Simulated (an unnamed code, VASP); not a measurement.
# Cross-check of SnPHO3 between VASP and the unnamed code

One calculation is typed for both programs; each brings its own data sets. How far apart do they land? The cell is taken from a series of runs on this material, whose earlier steps may have relaxed, scaled, displaced or heated it; both programs get it as it stands.

Main program and level: unnamed code; plane waves, with VASP 6.6.1 beside it; PBE, spin-orbit coupling.

## 1. The structure

Symmetry: Cc, No. 9, monoclinic system. Conventional cell: a = 7.076 Å, b = 12.347 Å, c = 4.682 Å, α = 90.00°, β = 120.93°, γ = 90.00°. Nearest to Sn lie 3 O at 2.17 to 2.24 Å. Nearest to H lie 1 P at 1.41 Å. Nearest to P lie 1 H at 1.41 Å and 3 O at 1.54 to 1.55 Å. Nearest to O lie 1 P at 1.54 Å and 1 Sn at 2.24 Å. Nearest to O lie 1 P at 1.54 Å and 1 Sn at 2.17 Å. O has 1 P at 1.55 Å and 1 Sn at 2.19 Å nearest. Farther neighbours and most contacts between anions are not listed.

Structure file:

```cif
data_structure
_symmetry_space_group_name_H-M 'P 1'
_symmetry_Int_Tables_number 1
_cell_length_a 7.1153
_cell_length_b 7.1153
_cell_length_c 4.6819
_cell_angle_alpha 104.807
_cell_angle_beta 104.807
_cell_angle_gamma 120.368
_cell_volume 175.43
loop_
_atom_site_label
_atom_site_type_symbol
_atom_site_fract_x
_atom_site_fract_y
_atom_site_fract_z
_atom_site_occupancy
Sn1 Sn 0.03463 0.75762 0.94131 1
Sn2 Sn 0.75762 0.03463 0.44131 1
H3 H 0.41254 0.30196 0.89693 1
H4 H 0.30196 0.41254 0.39693 1
P5 P 0.63862 0.36570 0.10893 1
P6 P 0.36570 0.63862 0.60893 1
O7 O 0.76269 0.60704 0.41906 1
O8 O 0.60704 0.76269 0.91906 1
O9 O 0.56563 0.14316 0.17399 1
O10 O 0.14316 0.56563 0.67399 1
O11 O 0.79227 0.39886 0.91665 1
O12 O 0.39886 0.79227 0.41665 1
```

## 2. The unnamed code: single point, PBE, spin-orbit coupling

The unnamed code runs on its PAW fully relativistic soft_1 files.

A single point takes one fixed geometry, so differences don't come from the geometry; what else differs is listed under the comparison.

File input.yaml:

```yaml
crystal:
  lattice:
    - [3.53785, -6.1734, 0.0]
    - [3.53785, 6.1734, 0.0]
    - [-2.4064519505, 0.0, 4.0161146174]
  atoms:
    - { symbol: Sn, position: [0.0346348397, 0.7576168482, 0.9413116492] }
    - { symbol: Sn, position: [0.7576168482, 0.0346348397, 0.4413116492] }
    - { symbol: H, position: [0.4125363365, 0.3019608886, 0.896928282] }
    - { symbol: H, position: [0.3019608886, 0.4125363365, 0.396928282] }
    - { symbol: P, position: [0.6386177545, 0.3656956079, 0.108934328] }
    - { symbol: P, position: [0.3656956079, 0.6386177545, 0.608934328] }
    - { symbol: O, position: [0.762687513, 0.6070401173, 0.4190579079] }
    - { symbol: O, position: [0.6070401173, 0.762687513, 0.9190579079] }
    - { symbol: O, position: [0.5656347291, 0.1431609431, 0.173991049] }
    - { symbol: O, position: [0.1431609431, 0.5656347291, 0.673991049] }
    - { symbol: O, position: [0.7922713772, 0.3988630448, 0.916646784] }
    - { symbol: O, position: [0.3988630448, 0.7922713772, 0.416646784] }
kpoints:
  mp_grid: { grid: [4, 4, 6] }
  band_path:
    path:
      - [0.0, 0.0, 0.0]
      - [0.0, 0.0, -0.5]
      - [-0.48091929, 0.48091929, -0.5]
      - [0.48091929, 0.51908071, -0.5]
      - [0.5, 0.5, -0.5]
      - [-0.5, 0.5, 0.0]
      - [0.0, 0.5, -0.5]
      - [0.0, 0.5, 0.0]
      - [0.1, 0.1, -0.1]
      - [0.0, 0.0, -0.45]
    npoints: 1
hamiltonian:
  xc: pbe
  pseudopotentials: { kind: paw_fr, paw: { folder: soft_1 } }
scf:
  occupations: { method: fixed }
  n_extra_bands: 16
magnetization:
  noncollinear: true
  spin_orbit: true
output:
  eigenvalues: true
  forces: true
  stress: true
  write_density: true
  write_potential: true
  elf: true
  volumetric_format: npy
```

On the command line:

```
dft run input.yaml --threads 2 --pin off --max-ram 92160MiB --backend cuda --events-out ev --progress --plain --runs-dir out --devices 1 --max-vram 13GiB
```

Numbers of over 12 decimals in the logs are rounded to 6 here.

The program printed:

```text
scf.n_extra_bands = 16 over 76 filled bands (N_el = 76.0): the run solves 92 bands
GPUs: using 1 of 1 available (devices: 1).
Engine: dft, x86_64-unknown-linux-gnu
Pseudopotentials: kind: paw_fr
Pseudopotential: Sn, paw, valence charge 14, recommended cutoff 420 eV (normal), soft_1/Sn.paw
Pseudopotential: H, paw, valence charge 1, recommended cutoff 420 eV (normal), soft_1/H.paw
Pseudopotential: P, paw, valence charge 5, recommended cutoff 420 eV (normal), soft_1/P.paw
Pseudopotential: O, paw, valence charge 6, recommended cutoff 420 eV (normal), soft_1/O.paw
Functional definition: PBE
  parameter kappa = 0.804
  parameter beta = 0.066725
  exchange = pbe_x(kappa = kappa, mu = beta*pi^2/3)
  correlation = pbe_c(beta = beta)
non-collinear run that drives no moment, with spin-orbit: no starting moment large enough to seed its density (crystal.atoms[].spin), no starting occupations that ask for one, no magnetisation constraint and no magnetic field, so the semilocal B_xc is pinned to zero
device memory: the entry about to start is reckoned to put 4.9 GiB on a device that reports 49.6 GiB free (of which the cap on the GPU budget leaves the run 13.0 GiB)
GPU FFT provider: cuFFT
GPU libraries: cuBLAS 13.8.2, cuFFT 12.4.0, cuSOLVER 12.3.4
Crystal: 12 atoms, lattice volume = 175.428 Å³
Basis set: ecut = 420 eV, 3423 PW (Γ), exchange–correlation on 96×96×64 points (8 copies of the dense FFT grid, shifted against one another)
Bands: 92, of which v1, the nominal top of the filled ones, is band 76 counted from 1 (75 counted from 0)
Symmetry: 2 space group operations + 2 with time reversal
Magnetic group: BNS 9.38 (UNI 45), of the structure as read, at distance tolerance 5.6e-5 Å
k-points: 34 of 96 (time reversal used)
Projection manifold: j_resolved (fully-relativistic pseudo-atomic orbitals)
Non-local potential: Sn, projectors of the file, resolved by j, l = 0: 2, l = 1: 4, l = 2: 4, l = 3: 2
Non-local potential: H, projectors of the file, resolved by j, l = 0: 2, l = 1: 2
Non-local potential: P, projectors of the file, resolved by j, l = 0: 2, l = 1: 4, l = 2: 2
Non-local potential: O, projectors of the file, resolved by j, l = 0: 2, l = 1: 4, l = 2: 2
PAW form: soft (Blöchl's): semilocal exchange-correlation on the pseudo side does not see the compensation charge
PAW one-centre angular grid: Sn, 590 points (default); XC on 96 Gauss nodes
PAW one-centre angular grid: H, 110 points (default); XC on 64 Gauss nodes
PAW one-centre angular grid: P, 110 points (default); XC on 64 Gauss nodes
PAW one-centre angular grid: O, 110 points (default); XC on 64 Gauss nodes
Initial density: superposition of atomic densities (chi_scale 0.1, normalization cell, long waves kept (reshape's long-wave potential 0.29 eV rms))
Initial wavefunctions: pseudopotential atomic-orbital guess
GPU buffer pool allocated for 73728 grid points (all kernels)
GPU transforms: local potential and band sums: pruned to the plane-wave sphere, on 48×48×32
Functional: x = pbe(κ = 0.804, μ = 0.219515), c = pbe(β = 0.066725)
SCF iter   1: F=—  HF=-17006.621823 eV  |F-HF|=—  |Δ(HF+E_count)|=         —  Δρ=7.80e-2  dr2=9.53e0  dr2_m=0.00e0 (ungated)  ethr=3.10e-3  |M|=0.00e0 ∫|m|=0.00e0 μB  |m|>n=0.0e0 m-floor=0.0e0 τ_xc=0.0e0  β_m=0.30  ⟨swp⟩=5.2  Hψ=13983  notcnv=0  defer=383
preconditioner: auto → Resta (q_TF=auto, 2.373 Å⁻¹)  ε∞=3.1  [insulator: Δε(μ)=3.840 eV  Ē_g=16.915 eV  n_scr=42 (ndim 8)  ℏωp=24.4 eV  f_vac=0.044  ε∞_Penn≈3.1]
spin=Noncollinear: Resta preconditioning applied to the charge; magnetization (m_x, m_y, m_z) channels mix plain (no charge-response kernel on spin).
SCF iter   2: F=—  HF=-17004.824344 eV  |F-HF|=—  |Δ(HF+E_count)|=    1.80e0  Δρ=4.91e-2  dr2=3.68e0  dr2_m=0.00e0 (ungated)  ethr=3.10e-3  |M|=0.00e0 ∫|m|=0.00e0 μB  |m|>n=0.0e0 m-floor=0.0e0 τ_xc=0.0e0  β_m=0.51  ⟨swp⟩=3.6  Hψ=6401  notcnv=0  defer=390
SCF iter   3: F=—  HF=-17003.852714 eV  |F-HF|=—  |Δ(HF+E_count)|=   9.72e-1  Δρ=1.35e-2  dr2=2.80e-1  dr2_m=0.00e0 (ungated)  ethr=3.10e-3  |M|=0.00e0 ∫|m|=0.00e0 μB  |m|>n=0.0e0 m-floor=0.0e0 τ_xc=0.0e0  β_m=0.57  ⟨swp⟩=3.0  Hψ=5658  notcnv=0  defer=399
SCF iter   4: F=—  HF=-17003.815843 eV  |F-HF|=—  |Δ(HF+E_count)|=   3.69e-2  Δρ=3.63e-3  dr2=2.06e-2  dr2_m=0.00e0 (ungated)  ethr=3.69e-4  |M|=0.00e0 ∫|m|=0.00e0 μB  |m|>n=0.0e0 m-floor=0.0e0 τ_xc=0.0e0  β_m=0.69  ⟨swp⟩=2.8  Hψ=5409  notcnv=0  defer=408
SCF iter   5: F=—  HF=-17003.823716 eV  |F-HF|=—  |Δ(HF+E_count)|=   7.87e-3  Δρ=9.17e-4  dr2=1.56e-3  dr2_m=0.00e0 (ungated)  ethr=2.71e-5  |M|=0.00e0 ∫|m|=0.00e0 μB  |m|>n=0.0e0 m-floor=0.0e0 τ_xc=0.0e0  β_m=0.85  ⟨swp⟩=3.0  Hψ=4522  notcnv=0  defer=408
SCF iter   6: F=—  HF=-17003.825994 eV  |F-HF|=—  |Δ(HF+E_count)|=   2.28e-3  Δρ=7.35e-4  dr2=8.07e-4  dr2_m=0.00e0 (ungated)  ethr=2.05e-6  |M|=0.00e0 ∫|m|=0.00e0 μB  |m|>n=0.0e0 m-floor=0.0e0 τ_xc=0.0e0  β_m=0.72  ⟨swp⟩=2.9  Hψ=4883  notcnv=0  defer=408
SCF iter   7: F=—  HF=-17003.826103 eV  |F-HF|=—  |Δ(HF+E_count)|=   1.09e-4  Δρ=1.95e-4  dr2=5.85e-5  dr2_m=0.00e0 (ungated)  ethr=1.06e-6  |M|=0.00e0 ∫|m|=0.00e0 μB  |m|>n=0.0e0 m-floor=0.0e0 τ_xc=0.0e0  β_m=0.75  ⟨swp⟩=2.5  Hψ=4673  notcnv=0  defer=407
SCF iter   8: F=—  HF=-17003.826034 eV  |F-HF|=—  |Δ(HF+E_count)|=   6.91e-5  Δρ=3.90e-5  dr2=3.27e-6  dr2_m=0.00e0 (ungated)  ethr=7.70e-8  |M|=0.00e0 ∫|m|=0.00e0 μB  |m|>n=0.0e0 m-floor=0.0e0 τ_xc=0.0e0  β_m=0.88  ⟨swp⟩=2.3  Hψ=4441  notcnv=0  defer=405
SCF iter   9: F=—  HF=-17003.826042 eV  |F-HF|=—  |Δ(HF+E_count)|=   7.72e-6  Δρ=2.39e-5  dr2=8.50e-7  dr2_m=0.00e0 (ungated)  ethr=4.30e-9  |M|=0.00e0 ∫|m|=0.00e0 μB  |m|>n=0.0e0 m-floor=0.0e0 τ_xc=0.0e0  β_m=0.75  ⟨swp⟩=2.9  Hψ=4686  notcnv=0  defer=408
SCF iter  10: F=-17003.826042 eV  HF=-17003.826042 eV  |F-HF|=2.12e-8  |Δ(HF+E_count)|=   5.84e-8  Δρ=7.64e-6  dr2=9.05e-8  dr2_m=0.00e0 (ungated)  ethr=1.32e-10  |M|=0.00e0 ∫|m|=0.00e0 μB  |m|>n=0.0e0 m-floor=0.0e0 τ_xc=0.0e0  ⟨swp⟩=23.2  Hψ=34255  notcnv=0
SCF 1 converged in 10 iterations: F = -17003.826042 eV  dr2 = 9.05e-8
  greatest PAW one-centre occupation: 0.993 electrons in one spin orbital (limit 2), on the Sn atom at site 0 (counted from 0), in its partial waves of l = 2
device memory: the entry about to start is reckoned to put 2.9 GiB on a device that reports 42.9 GiB free (of which the cap on the GPU budget leaves the run 13.0 GiB)
NSCF: frozen V_eff on 10 k-points
SCF converged after 10 iterations
Magnetization: |M| = 0.0000 μB,  M = (+0.0000, +0.0000, +0.0000) μB
Absolute magnetization: 0.0000 μB (∫|m|)
  site 0: m = (+0.0000, +0.0000, +0.0000) μB, |m| = 0.0000 μB  (R = 0.90 Å)
  site 1: m = (+0.0000, +0.0000, +0.0000) μB, |m| = 0.0000 μB  (R = 0.90 Å)
  site 2: m = (+0.0000, +0.0000, +0.0000) μB, |m| = 0.0000 μB  (R = 0.58 Å)
  site 3: m = (+0.0000, +0.0000, +0.0000) μB, |m| = 0.0000 μB  (R = 0.58 Å)
  site 4: m = (+0.0000, +0.0000, +0.0000) μB, |m| = 0.0000 μB  (R = 0.58 Å)
  site 5: m = (+0.0000, +0.0000, +0.0000) μB, |m| = 0.0000 μB  (R = 0.58 Å)
  site 6: m = (+0.0000, +0.0000, +0.0000) μB, |m| = 0.0000 μB  (R = 0.64 Å)
  site 7: m = (+0.0000, +0.0000, +0.0000) μB, |m| = 0.0000 μB  (R = 0.64 Å)
  site 8: m = (+0.0000, +0.0000, +0.0000) μB, |m| = 0.0000 μB  (R = 0.63 Å)
  site 9: m = (+0.0000, +0.0000, +0.0000) μB, |m| = 0.0000 μB  (R = 0.63 Å)
  site 10: m = (+0.0000, +0.0000, +0.0000) μB, |m| = 0.0000 μB  (R = 0.64 Å)
  site 11: m = (+0.0000, +0.0000, +0.0000) μB, |m| = 0.0000 μB  (R = 0.64 Å)
Free energy (F): -17003.826042 eV
Harris-Foulkes:  -17003.826042 eV  (|F-HF|=2.12e-8)
Internal energy: -17003.826042 eV  (E = F + TS)
E sigma→0 (E₀):  -17003.826042 eV
Fermi energy:    4.549765 eV
--- Per-component energies (eV) ---
  E_band       = -466.049775
  E_kinetic    = 1532.846219
  E_local      = -6093.652061  (includes V_loc(G=0)·N_el)
  E_nonlocal   = 666.581038
  E_hartree    = 2604.194156
  E_xc         = -848.691228
  E_vxc        = -857.767425  (∫ρ·V_xc dr)
  E_paw        = -10836.714074  (= ΣΔE_a)
  E_vpaw       = -922.449973  (= ΣTr[D̂ρ^β])
  E_aug_tail   = 0.003084  (compensation charges beyond the density's cutoff)
  E_ewald      = -4028.393175
  E_smearing   = -0.000000  (= −TS)
  E_closure    = 0.000000  (closes the sum)
  Σ components = -17003.826042   (vs F -17003.826042, Δ=0.00e0)
--- Forces (eV/Å), atoms counted from 1 ---
  atom   1  Sn    -0.00785076     0.00790287    -0.00900507
  atom   2  Sn    -0.00785076    -0.00790287    -0.00900507
  atom   3  H     -0.00070043    -0.00283091     0.00173340
  atom   4  H     -0.00070043     0.00283091     0.00173340
  atom   5  P      0.00932350    -0.00883351    -0.01200492
  atom   6  P      0.00932350     0.00883351    -0.01200492
  atom   7  O      0.00107575    -0.00917916     0.01893274
  atom   8  O      0.00107575     0.00917916     0.01893274
  atom   9  O     -0.00516895    -0.00574034    -0.00306054
  atom  10  O     -0.00516895     0.00574034    -0.00306054
  atom  11  O      0.00325198     0.00841777     0.00339490
  atom  12  O      0.00325198    -0.00841777     0.00339490
  max |Σ_I F_I| component: 1.38e-4 eV/Å
--- Stress (GPa, compression-positive) ---
        2.115961       0.000000      -0.503855
        0.000000       1.338322       0.000000
       -0.503855       0.000000       1.966322
  P = ⅓ Tr σ = 1.8069 GPa (18.069 kbar)
--- Band table (eV; the first three rows and the last of 34) ---
  k-point 0: bands = [... 72 lower, 3.7120, 3.7120, 4.5498, 4.5498, 8.3022, 8.3022, 9.4249, 9.4249, ... 12 higher]
  k-point 1: bands = [... 72 lower, 3.6217, 3.6239, 4.3965, 4.4051, 8.3145, 8.3617, 9.2087, 9.2877, ... 12 higher]
  k-point 2: bands = [... 72 lower, 3.4792, 3.4804, 4.1037, 4.1143, 8.1660, 8.2257, 8.5757, 8.5864, ... 12 higher]
  k-point 33: bands = [... 72 lower, 3.7620, 3.7620, 3.7785, 3.7785, 8.1625, 8.1625, 8.2037, 8.2037, ... 12 higher]
```

The job ended after 10 s (1 × NVIDIA H100 80GB HBM3 (shared by up to 6 runs) with 2 threads of AMD EPYC 7R13 (Zen 3), shared host; peak memory 1.4 GiB).

Reading the cycles: dr2 is the Hartree energy of the density residual (eV), the measure of convergence; HF is the Harris–Foulkes estimate of the energy, which meets the free energy F at convergence.

(Continued in part 2 of 2.)

[Lines on the potential files, build, host, timing and source positions are cut from VASP's logs without a mark.]

[Logs are printed without paths, hosts, clocks, repeated set-up lines and the standing remarks that a program may print on its own settings, such as how far it seeks lower states.]

[Hosts, paths, dates, database ids (printed as entryN), source tags and the programs' standing remarks are cut or masked in the printed files.]

[VASP runs that did not converge can be left out without a line of their own.]
